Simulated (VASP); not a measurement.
Input of a VASP 6.6.1 run:

File INCAR:

```
SYSTEM = SbW3Cl24
ALGO = Fast
EDIFF = 1E-6
ENCUT = 520
GGA = PE
ISIF = 2
ISMEAR = -1
LASPH = .True.
LCHARG = .False.
LREAL = Auto
LWAVE = .False.
NBANDS = 128
NELECT = 216.0
NELM = 60
PREC = Accurate
SIGMA = 0.01
```

KPOINTS

```
k-points
0
Gamma
  2 2 2
  0 0 0
```

The input POSCAR:

```
SbW3Cl24
1.0
   -6.0880000000     -3.5149084388      5.5600000000
    6.0880000000     -3.5149084388      5.5600000000
    0.0000000000      7.0298168776      5.5600000000
Sb W Cl
1 3 24
Direct
    0.0000000000      0.0000000000      0.0000000000
    0.5000000000      0.5000000000      0.0000000000
    0.5000000000      0.0000000000      0.5000000000
    0.0000000000      0.5000000000      0.5000000000
    0.4268507316      0.5778394367      0.2353073397
    0.9227454681      0.0826175449      0.2448844085
    0.9252356784      0.5735260424      0.7352791957
    0.4309352088      0.0749494265      0.7359823085
    0.2353073397      0.4268507316      0.5778394367
    0.7352791957      0.9252356784      0.5735260424
    0.7359823085      0.4309352088      0.0749494265
    0.2448844085      0.9227454681      0.0826175449
    0.5778394367      0.2353073397      0.4268507316
    0.0749494265      0.7359823085      0.4309352088
    0.0826175449      0.2448844085      0.9227454681
    0.5735260424      0.7352791957      0.9252356784
    0.5731492684      0.4221605633      0.7646926603
    0.0772545319      0.9173824551      0.7551155915
    0.0747643216      0.4264739576      0.2647208043
    0.5690647912      0.9250505735      0.2640176915
    0.7646926603      0.5731492684      0.4221605633
    0.2647208043      0.0747643216      0.4264739576
    0.2640176915      0.5690647912      0.9250505735
    0.7551155915      0.0772545319      0.9173824551
    0.4221605633      0.7646926603      0.5731492684
    0.9250505735      0.2640176915      0.5690647912
    0.9173824551      0.7551155915      0.0772545319
    0.4264739576      0.2647208043      0.0747643216
```

Potentials or basis: VASP PAW PBE potentials, release 64 (Sb, W_sv, Cl).

Run with:

```sh
$ cat potpaw_PBE.64/Sb/POTCAR potpaw_PBE.64/W_sv/POTCAR potpaw_PBE.64/Cl/POTCAR > POTCAR
$ mpirun -np 1 vasp_std > vasp.out
```

(1) What does it give for the largest force?

(2) Predict the band gap on the k mesh.

## Answers

(1) 0.033 eV/Å.

(2) 1.23 eV, indirect (least direct gap 1.23 eV).

Caveat: the cell carries a net charge on a neutralising background, which shifts energy and pressure; the cell is charged against a uniform background, so pressure and absolute levels hang on convention; spin-orbit coupling is left out, which moves the levels of the heavy elements.

The PBE single point behind this (28 atoms in its input) took 5.5 min of wall time on one MPI rank of Intel Xeon 6975P-C (Granite Rapids). The host was shared, so the time is rough.
